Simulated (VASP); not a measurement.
# KMgH3 (Cmmm) in VASP: further runs

Runs on KMgH3. Level: r2SCAN. Tasks: single point.

Program: VASP 6.6.1. These are calculated values, not measurements. Logs are shortened: lines on timing, memory, paths and dates and some standing lists are left out, and cuts for length are marked.

### Step 1. The cell of the first run

It takes space group Cmmm (No. 65, orthorhombic). The conventional cell has a = 5.635 Å, b = 5.749 Å, c = 4.025 Å, α = 90.00°, β = 90.00°, γ = 90.00°. K (site symmetry mmm) has 12 H at 2.82 to 2.87 Å and 8 Mg at 3.46 to 3.51 Å within 3.7 Å. Within 2.7 Å of Mg (site symmetry mmm) lie 6 H at 2.01 Å. Within 2.7 Å of H (site symmetry mmm) lie 2 Mg at 2.01 Å. H (site symmetry 2/m) has 2 Mg at 2.01 Å within 2.7 Å.

### Step 2. Single point, r2SCAN (strain -0.0200 x Voigt [0, 0, 0, 1, 0, 0])

The input, POSCAR:

```
KMgH3
1.0
    4.0250000000      0.0000000000      0.0000000000
    0.0000000000      4.0250000000     -0.0402500000
    0.0000000000     -0.0402500000      4.0250000000
K Mg H
1 1 3
Direct
    0.0000000000      0.0000000000      0.0000000000
    0.5000000000      0.5000000000      0.5000000000
    0.0000000000      0.5000000000      0.5000000000
    0.5000000000      0.0000000000      0.5000000000
    0.5000000000      0.5000000000      0.0000000000
```

The input, INCAR.step1:

```
ALGO = Normal ; EDIFF = 1E-4
ENCUT = 520 ; GGA = PE
ISMEAR = 0 ; LASPH = True
LCHARG = False ; LREAL = False
LWAVE = True ; NBANDS = 15
NELM = 80 ; PREC = Accurate
SIGMA = 0.05
```

The input, INCAR.step2:

```
ALGO = Normal ; EDIFF = 1E-6
ENCUT = 520 ; ISIF = 2
ISMEAR = 0 ; ISTART = 1
LASPH = True ; LCHARG = False
LMIXTAU = True ; LREAL = False
LWAVE = False ; METAGGA = R2SCAN
NBANDS = 15 ; NELM = 80
PREC = Accurate ; SIGMA = 0.05
```

The input, KPOINTS:

```
k-points
0
Gamma
  6 6 6
```

Potentials or basis: VASP PAW PBE potentials, release 64 (K_sv, Mg, H).

Command:

```console
cat potpaw_PBE.64/K_sv/POTCAR potpaw_PBE.64/Mg/POTCAR potpaw_PBE.64/H/POTCAR > POTCAR
cp INCAR.step1 INCAR
mpirun -np 1 vasp_std > vasp.out
cp INCAR.step2 INCAR
mpirun -np 1 vasp_std > vasp.out
```

OUTCAR:

```text
EDIFF = 1E-6
   ENCUT = 520
   ISIF = 2
   ISMEAR = 0
   ISTART = 1
   LASPH = True
   LREAL = False
   METAGGA = R2SCAN
   NELM = 80
   PREC = Accurate

 ion  position               nearest neighbor table
   1  0.000  0.000  0.000-   2 3.46   2 3.46   2 3.46   2 3.46   2 3.51   2 3.51   2 3.51   2 3.51

   2  0.500  0.500  0.500-   3 2.01   3 2.01   5 2.01   5 2.01   4 2.01   4 2.01   1 3.46   1 3.46
                             1 3.46   1 3.46   1 3.51   1 3.51   1 3.51   1 3.51
   3  0.000  0.500  0.500-   2 2.01   2 2.01
   4  0.500  0.000  0.500-   2 2.01   2 2.01
   5  0.500  0.500  0.000-   2 2.01   2 2.01

  LATTYP: Found a base centered orthorhombic cell.
 ALAT       =     5.6352874927
 B/A-ratio  =     1.0202020202
 C/A-ratio  =     0.7142492739

  Lattice vectors:

 A1 = (   0.0000000000,   4.0250000000,  -0.0402500000)
 A2 = (   0.0000000000,  -0.0402500000,   4.0250000000)
 A3 = (   4.0250000000,   0.0000000000,   0.0000000000)

Analysis of symmetry for initial positions (statically):
=====================================================================
 Subroutine PRICEL returns:
 Original cell was already a primitive cell.

 Routine SETGRP: Setting up the symmetry group for a
 base centered orthorhombic supercell.

 Subroutine GETGRP returns: Found  8 space group operations
 (whereof  8 operations were pure point group operations)
 out of a pool of  8 trial point group operations.

The static configuration has the point symmetry D_2h.

Analysis of symmetry for dynamics (positions and initial velocities):
=====================================================================
 Subroutine PRICEL returns:
 Original cell was already a primitive cell.

 Routine SETGRP: Setting up the symmetry group for a
 base centered orthorhombic supercell.

 Subroutine GETGRP returns: Found  8 space group operations
 (whereof  8 operations were pure point group operations)
 out of a pool of  8 trial point group operations.

The dynamic configuration has the point symmetry D_2h.

 Subroutine INISYM returns: Found  8 space group operations
 (whereof  8 operations are pure point group operations),
 and found     1 'primitive' translations

----------------------------------------------------------------------------------------

                                     Primitive cell

  volume of cell :      65.2010

  direct lattice vectors                    reciprocal lattice vectors
     4.025000000  0.000000000  0.000000000     0.248447205  0.000000000  0.000000000
     0.000000000  4.025000000 -0.040250000     0.000000000  0.248472052  0.002484721
[... 104 lines left out ...]
   EMIN   =  10.00;   EMAX   =-10.00  energy-range for DOS
   EFERMI =   0.00;   METHOD = LEGACY
   ISMEAR =     0;   SIGMA  =   0.05  broadening in eV -4-tet -1-fermi 0-gaus
   EFERMI_NEDOS =   21; number of points for ismear=-14 and -15
   IALGO  =     38    algorithm
   IMIX   =      4    mixing-type and parameters
     AMIX     =   0.40;   BMIX     =  1.00
     AMIX_MAG =   1.60;   BMIX_MAG =  1.00
  volume/ion in A,a.u.               =      13.04        88.00
  Fermi-wavevector in a.u.,A,eV,Ry     =   0.980316  1.852529 13.075464  0.961020
  Thomas-Fermi vector in A             =   2.111237
   LORBIT       =      0    0 simple, 1 ext, 2 COOP (PROOUT), +10 PAW based schemes
   METAGGA = R2SCAN    functional components
   LHFCALC =     F    Hartree Fock is set to
   AEXX    =    0.0000 exact exchange contribution
   IVDW    =     0    specifies the selected vdW correction
   LEPSILON=     F    determine dielectric tensor
   LRPA    =     F    only Hartree local field effects (RPA)
 non-spin polarized calculation
 Gauss-broadening in eV      SIGMA  =   0.05
  energy-cutoff  :      520.00
  volume of cell :       65.20
 maximum number of plane-waves:      1773
 NGX is ok and might be reduce to    30
   NGX = 15   NGY = 15   NGZ = 15

 number of electron      13.9999996 magnetization

 Free energy of the ion-electron system (eV)
  ---------------------------------------------------
  ext. energy  EPLUGINS =         0.00000000
  ---------------------------------------------------
  free energy    TOTEN  =       -22.31809192 eV

  energy without entropy =      -22.31809192  energy(sigma->0) =      -22.31809192

 E-fermi :  -0.3240     XC(G=0):  -8.7040

 val. band max:       -0.5538127680   @ k =   0.5000   0.0000   0.0000
 cond. band min:       2.5186794420   @ k =   0.5000   0.5000   0.5000
 fundamental gap:      3.0724922100
 Fermi energy:        -0.3239531576

 k-point     1 :       0.0000    0.0000    0.0000
  band No.  band energies     occupation
      1     -30.6743      2.00000
      2     -13.3673      2.00000
      3     -13.3636      2.00000
      4     -13.3594      2.00000
      5      -6.0138      2.00000
      6      -0.9854      2.00000
      7      -0.9812      2.00000
      8       5.9193      0.00000
      9       5.9230      0.00000
     10       5.9302      0.00000
     11       8.2765      0.00000
     12       8.2971      0.00000
     13       9.2965      0.00000
     14       9.3606      0.00000
[... 401 lines left out ...]
      2     -13.5424      2.00000
      3     -13.4834      2.00000
      4     -13.3743      2.00000
      5      -3.6192      2.00000
      6      -2.6488      2.00000
      7      -1.9891      2.00000
      8       4.6099      0.00000
      9       4.6683      0.00000
     10       6.3784      0.00000
     11       7.2798      0.00000
     12       8.6012      0.00000
     13       9.2614      0.00000
     14      10.6595      0.00000
     15      10.9585      0.00000

 [... further k-points ...]
[... 5 lines left out ...]
  --------------------------------------------------------------------------------------
  -------------------------------------------------------------------------------------
  Total       -0.4365049     -0.4329688     -0.4329688      0.0000000      0.3318692      0.0000000
  in kB      -10.7261896    -10.6392987    -10.6392987      0.0000000      8.1549886      0.0000000
  external PRESSURE =     -10.6682623 kB  Pullay stress =       0.0000000 kB

 VOLUME and BASIS-vectors are now :
 -----------------------------------------------------------------------------
  energy-cutoff  :      520.00
  volume of cell :       65.20
      direct lattice vectors                 reciprocal lattice vectors
     4.025000000  0.000000000  0.000000000     0.248447205  0.000000000  0.000000000
     0.000000000  4.025000000 -0.040250000     0.000000000  0.248472052  0.002484721
     0.000000000 -0.040250000  4.025000000     0.000000000  0.002484721  0.248472052

 POSITION                                       TOTAL-FORCE (eV/Angst)
 -----------------------------------------------------------------------------------
      0.00000      0.00000      0.00000         0.000000      0.000000     -0.000000
      2.01250      1.99238      1.99238         0.000000      0.000000     -0.000000
      0.00000      1.99238      1.99238         0.000000     -0.000000      0.000000
      2.01250     -0.02013      2.01250         0.000000     -0.000000     -0.000000
      2.01250      2.01250     -0.02013         0.000000     -0.000000     -0.000000
 -----------------------------------------------------------------------------------
    total drift:                                0.000000      0.000000     -0.000000

  FREE ENERGIE OF THE ION-ELECTRON SYSTEM (eV)
  ---------------------------------------------------
  free  energy   TOTEN  =       -22.3180919203 eV

  energy  without entropy=      -22.3180919203  energy(sigma->0) =      -22.31809192
```

OSZICAR.step1:

```text
N       E                     dE             d eps       ncg     rms          rms(c)
DAV:   1     0.536142678095E+02    0.53614E+02   -0.58026E+03  1560   0.808E+02
DAV:   2    -0.120457215311E+02   -0.65660E+02   -0.62110E+02  1959   0.202E+02
DAV:   3    -0.150133321212E+02   -0.29676E+01   -0.29581E+01  2365   0.335E+01
DAV:   4    -0.151048623008E+02   -0.91530E-01   -0.91524E-01  2014   0.508E+00
DAV:   5    -0.151060451550E+02   -0.11829E-02   -0.11828E-02  2349   0.560E-01    0.619E+00
DAV:   6    -0.142608869495E+02    0.84516E+00   -0.41454E-01  2064   0.355E+00    0.386E+00
DAV:   7    -0.139885194673E+02    0.27237E+00   -0.65028E-01  2064   0.398E+00    0.129E+00
DAV:   8    -0.139979657030E+02   -0.94462E-02   -0.45134E-02  1885   0.145E+00    0.224E-01
DAV:   9    -0.139992929821E+02   -0.13273E-02   -0.29209E-03  2131   0.322E-01    0.144E-01
DAV:  10    -0.139992571651E+02    0.35817E-04   -0.23288E-04  1987   0.815E-02
   1 F= -.13999257E+02 E0= -.13999257E+02  d E =-.565197E-14
```

Run time: 4.3 min. Hardware: 1 thread of Intel Xeon 8259CL, shared host; peak memory 0.21 GiB.

What came out:

```
Free energy            : -22.3181 eV
Pressure               : -1.1 GPa
Band gap on the k mesh : 3.07 eV, indirect (least direct gap 5.07 eV)
```

Stress tensor (GPa, compression positive):
```
-1.07  0.00  0.00
 0.00 -1.06  0.82
 0.00  0.82 -1.06
```

Caveat: the cell differs from its parent crystal (strain -0.0200 x Voigt [0, 0, 0, 1, 0, 0]); the PAW data sets were made with another functional, which shifts forces and pressure a little.

### Step 3. Single point, r2SCAN (strain +0.0150 x Voigt [0, 0, 0, 1, 0, 0])

Edit POSCAR of step 2 so:

```diff
@@ -3,4 +3,4 @@
     4.0250000000      0.0000000000      0.0000000000
-    0.0000000000      4.0250000000     -0.0402500000
-    0.0000000000     -0.0402500000      4.0250000000
+    0.0000000000      4.0250000000      0.0301875000
+    0.0000000000      0.0301875000      4.0250000000
 K Mg H
```

The input, INCAR.step1:

```
SYSTEM = KMgH3
ALGO = Normal
EDIFF = 1E-4
ENCUT = 520
GGA = PE
ISMEAR = 0
LASPH = .TRUE.
LCHARG = .FALSE.
LREAL = .FALSE.
LWAVE = .TRUE.
NBANDS = 15
NELM = 60
PREC = Accurate
SIGMA = 0.05
```

The input, INCAR.step2:

```
SYSTEM = KMgH3
ALGO = Normal
EDIFF = 1E-6
ENCUT = 520
ISIF = 2
ISMEAR = 0
ISTART = 1
LASPH = .TRUE.
LCHARG = .TRUE.
LELF = .TRUE.
LMIXTAU = .TRUE.
LREAL = .FALSE.
LVHAR = .TRUE.
LWAVE = .FALSE.
METAGGA = R2SCAN
NBANDS = 15
NELM = 60
PREC = Accurate
SIGMA = 0.05
```

The input, KPOINTS:

```
k-points
0
G
  6 6 6
  0 0 0
```

Potentials or basis: VASP PAW PBE potentials, release 64 (K_sv, Mg, H).

Command:

```console
cat potpaw_PBE.64/K_sv/POTCAR potpaw_PBE.64/Mg/POTCAR potpaw_PBE.64/H/POTCAR > POTCAR
cp INCAR.step1 INCAR
mpirun -np 1 vasp_std > vasp.out
cp INCAR.step2 INCAR
mpirun -np 1 vasp_std > vasp.out
```

OUTCAR:

```text
SYSTEM = KMgH3
   EDIFF = 1E-6
   ENCUT = 520
   ISIF = 2
   ISMEAR = 0
   ISTART = 1
   LASPH = .TRUE.
   LREAL = .FALSE.
   METAGGA = R2SCAN
   NELM = 60
   PREC = Accurate

 ion  position               nearest neighbor table
   1  0.000  0.000  0.000-   2 3.47   2 3.47   2 3.47   2 3.47   2 3.50   2 3.50   2 3.50   2 3.50

   2  0.500  0.500  0.500-   3 2.01   3 2.01   5 2.01   5 2.01   4 2.01   4 2.01   1 3.47   1 3.47
                             1 3.47   1 3.47   1 3.50   1 3.50   1 3.50   1 3.50
   3  0.000  0.500  0.500-   2 2.01   2 2.01
   4  0.500  0.000  0.500-   2 2.01   2 2.01
   5  0.500  0.500  0.000-   2 2.01   2 2.01

  LATTYP: Found a base centered orthorhombic cell.
 ALAT       =     5.6495180166
 B/A-ratio  =     1.0151133501
 C/A-ratio  =     0.7124501574

  Lattice vectors:

 A1 = (   0.0000000000,  -0.0301875000,  -4.0250000000)
 A2 = (   0.0000000000,   4.0250000000,   0.0301875000)
 A3 = (   4.0250000000,   0.0000000000,   0.0000000000)

Analysis of symmetry for initial positions (statically):
[... 191 lines left out ...]
      3     -13.3636      2.00000
      4     -13.3605      2.00000
      5      -6.0140      2.00000
      6      -0.9850      2.00000
      7      -0.9827      2.00000
      8       5.9197      0.00000
      9       5.9227      0.00000
     10       5.9278      0.00000
     11       8.2846      0.00000
     12       8.2962      0.00000
     13       9.3091      0.00000
     14       9.3547      0.00000
[... 401 lines left out ...]
      2     -13.5428      2.00000
      3     -13.4816      2.00000
      4     -13.3738      2.00000
      5      -3.6509      2.00000
      6      -2.6738      2.00000
      7      -1.9317      2.00000
      8       4.6150      0.00000
      9       4.7733      0.00000
     10       6.4260      0.00000
     11       7.0442      0.00000
     12       8.3903      0.00000
     13       9.3379      0.00000
     14      10.6550      0.00000
     15      11.2089      0.00000

 [... further k-points ...]
[... 5 lines left out ...]
  --------------------------------------------------------------------------------------
  -------------------------------------------------------------------------------------
  Total       -0.4370007     -0.4351424     -0.4351424      0.0000000     -0.2489112      0.0000000
  in kB      -10.7379027    -10.6922407    -10.6922407      0.0000000     -6.1162006      0.0000000
  external PRESSURE =     -10.7074614 kB  Pullay stress =       0.0000000 kB

 VOLUME and BASIS-vectors are now :
 -----------------------------------------------------------------------------
  energy-cutoff  :      520.00
  volume of cell :       65.20
      direct lattice vectors                 reciprocal lattice vectors
     4.025000000  0.000000000  0.000000000     0.248447205  0.000000000  0.000000000
     0.000000000  4.025000000  0.030187500     0.000000000  0.248461181 -0.001863459
     0.000000000  0.030187500  4.025000000     0.000000000 -0.001863459  0.248461181

 POSITION                                       TOTAL-FORCE (eV/Angst)
 -----------------------------------------------------------------------------------
      0.00000      0.00000      0.00000         0.000000     -0.000000      0.000000
      2.01250      2.02759      2.02759         0.000000      0.000000      0.000000
      0.00000      2.02759      2.02759         0.000000     -0.000000      0.000000
      2.01250      0.01509      2.01250         0.000000     -0.000000      0.000000
      2.01250      2.01250      0.01509         0.000000      0.000000      0.000000
 -----------------------------------------------------------------------------------
    total drift:                                0.000000      0.000000     -0.000000

  FREE ENERGIE OF THE ION-ELECTRON SYSTEM (eV)
  ---------------------------------------------------
  free  energy   TOTEN  =       -22.3195398136 eV

  energy  without entropy=      -22.3195398136  energy(sigma->0) =      -22.31953981
```

OUTCAR.step1:

```text
SYSTEM = KMgH3
   EDIFF = 1E-4
   ENCUT = 520
   GGA = PE
   ISMEAR = 0
[... 669 lines left out ...]
      2.01250      2.02759      2.02759         0.000000     -0.000000      0.000000
      0.00000      2.02759      2.02759         0.000000      0.000000      0.000000
      2.01250      0.01509      2.01250         0.000000      0.000000      0.000000
      2.01250      2.01250      0.01509         0.000000      0.000000      0.000000
 -----------------------------------------------------------------------------------
    total drift:                                0.000000      0.000000     -0.000000

  FREE ENERGIE OF THE ION-ELECTRON SYSTEM (eV)
  ---------------------------------------------------
  free  energy   TOTEN  =       -14.0006126617 eV

  energy  without entropy=      -14.0006126617  energy(sigma->0) =      -14.00061266
```

OSZICAR.step1:

```text
N       E                     dE             d eps       ncg     rms          rms(c)
DAV:   1     0.545022936278E+02    0.54502E+02   -0.59239E+03  1560   0.817E+02
DAV:   2    -0.120745605078E+02   -0.66577E+02   -0.63260E+02  1952   0.203E+02
DAV:   3    -0.150261958907E+02   -0.29516E+01   -0.29424E+01  2407   0.334E+01
DAV:   4    -0.151061705732E+02   -0.79975E-01   -0.79968E-01  2005   0.467E+00
DAV:   5    -0.151071807411E+02   -0.10102E-02   -0.10101E-02  2419   0.503E-01    0.619E+00
DAV:   6    -0.142623042786E+02    0.84488E+00   -0.41374E-01  2064   0.354E+00    0.385E+00
DAV:   7    -0.139896965787E+02    0.27261E+00   -0.64432E-01  2085   0.398E+00    0.130E+00
DAV:   8    -0.139993169924E+02   -0.96204E-02   -0.46520E-02  1878   0.145E+00    0.220E-01
DAV:   9    -0.140006505813E+02   -0.13336E-02   -0.29831E-03  2133   0.319E-01    0.140E-01
DAV:  10    -0.140006126617E+02    0.37920E-04   -0.22202E-04  1930   0.802E-02
   1 F= -.14000613E+02 E0= -.14000613E+02  d E =-.298895E-12
```

Wall time 4.3 min (1 thread of Intel Xeon 8259CL, shared host); peak memory 0.21 GiB.

What came out:

| Quantity | Value |
| --- | --- |
| Free energy | -22.3195 eV |
| Pressure | -1.1 GPa |
| Band gap on the k mesh | 3.07 eV, indirect (least direct gap 5.09 eV) |

Levels at points of the mesh, in eV from the valence-band top:
```
           k point  band 4  band 5  band 6  band 7  band 8  band 9  band 10  band 11
(0.00, 0.00, 0.00)  -12.81   -5.46   -0.43   -0.43    6.47    6.48     6.48     8.84
(0.50, 0.00, 0.00)  -12.79   -3.80   -2.70    0.00    6.01    6.10     6.54     8.32
(0.00, 0.50, 0.00)  -12.79   -3.80   -2.70    0.00    6.05    6.05     6.55     8.33
(0.50, 0.50, 0.00)  -12.77   -2.82   -1.92   -1.92    4.28    6.90     7.63     7.65
(0.00, 0.50, 0.50)  -12.77   -2.82   -1.97   -1.87    4.27    6.92     7.61     7.64
(0.50, 0.50, 0.50)  -12.94   -2.12   -2.07   -2.02    3.07    6.26     6.34     6.41
```

Caveat: the cell differs from its parent crystal (strain +0.0150 x Voigt [0, 0, 0, 1, 0, 0]); the PAW data sets were made with another functional, which shifts forces and pressure a little. A k mesh can miss the band edges.

### Step 4. Single point, r2SCAN (strain -0.0100 x Voigt [0, 0, 0, 1, 0, 0])

Edit POSCAR of step 3 so:

```diff
@@ -3,4 +3,4 @@
     4.0250000000      0.0000000000      0.0000000000
-    0.0000000000      4.0250000000      0.0301875000
-    0.0000000000      0.0301875000      4.0250000000
+    0.0000000000      4.0250000000     -0.0201250000
+    0.0000000000     -0.0201250000      4.0250000000
 K Mg H
```

The input, INCAR.step1:

```
ALGO = Normal
EDIFF = 1E-4
ENCUT = 520
GGA = PE
ISMEAR = 0
LASPH = True
LCHARG = False
LREAL = False
LWAVE = True
NBANDS = 15
NELM = 60
PREC = Accurate
SIGMA = 0.05
```

The input, INCAR.step2:

```
ALGO = Normal
EDIFF = 1E-6
ENCUT = 520
ISIF = 2
ISMEAR = 0
ISTART = 1
LASPH = True
LCHARG = True
LELF = True
LMIXTAU = True
LREAL = False
LVHAR = True
LWAVE = False
METAGGA = R2SCAN
NBANDS = 15
NELM = 60
PREC = Accurate
SIGMA = 0.05
```

The input, KPOINTS:

```
k-points
0
Gamma
  6 6 6
```

Command:

```console
cat potpaw_PBE.64/K_sv/POTCAR potpaw_PBE.64/Mg/POTCAR potpaw_PBE.64/H/POTCAR > POTCAR
cp INCAR.step1 INCAR
mpirun -np 1 vasp_std > vasp.out
cp INCAR.step2 INCAR
mpirun -np 1 vasp_std > vasp.out
```

It took 4.3 min on 1 thread of Intel Xeon 8259CL, shared host; peak memory 0.21 GiB.

It converged, with:

* Free energy: -22.3206 eV
* Pressure: -1.1 GPa
* Band gap on the k mesh: 3.08 eV, indirect (least direct gap 5.11 eV)

Stress tensor (GPa, compression positive):
```
-1.08  0.00  0.00
 0.00 -1.07  0.41
 0.00  0.41 -1.07
```

Levels at points of the mesh, in eV from the valence-band top:
```
           k point  band 5  band 6  band 7  band 8  band 9  band 10
(0.00, 0.00, 0.00)   -5.46   -0.43   -0.43    6.48    6.48     6.48
(0.50, 0.00, 0.00)   -3.80   -2.70    0.00    6.03    6.08     6.54
(0.00, 0.50, 0.00)   -3.80   -2.70    0.00    6.05    6.06     6.54
(0.50, 0.50, 0.00)   -2.82   -1.92   -1.92    4.28    6.91     7.63
(0.00, 0.50, 0.50)   -2.82   -1.95   -1.88    4.28    6.92     7.62
(0.50, 0.50, 0.50)   -2.10   -2.07   -2.03    3.08    6.29     6.34
```

Caveat: the cell differs from its parent crystal (strain -0.0100 x Voigt [0, 0, 0, 1, 0, 0]); the PAW data sets were made with another functional, which shifts forces and pressure a little.

(Continued in part 2 of 2.)
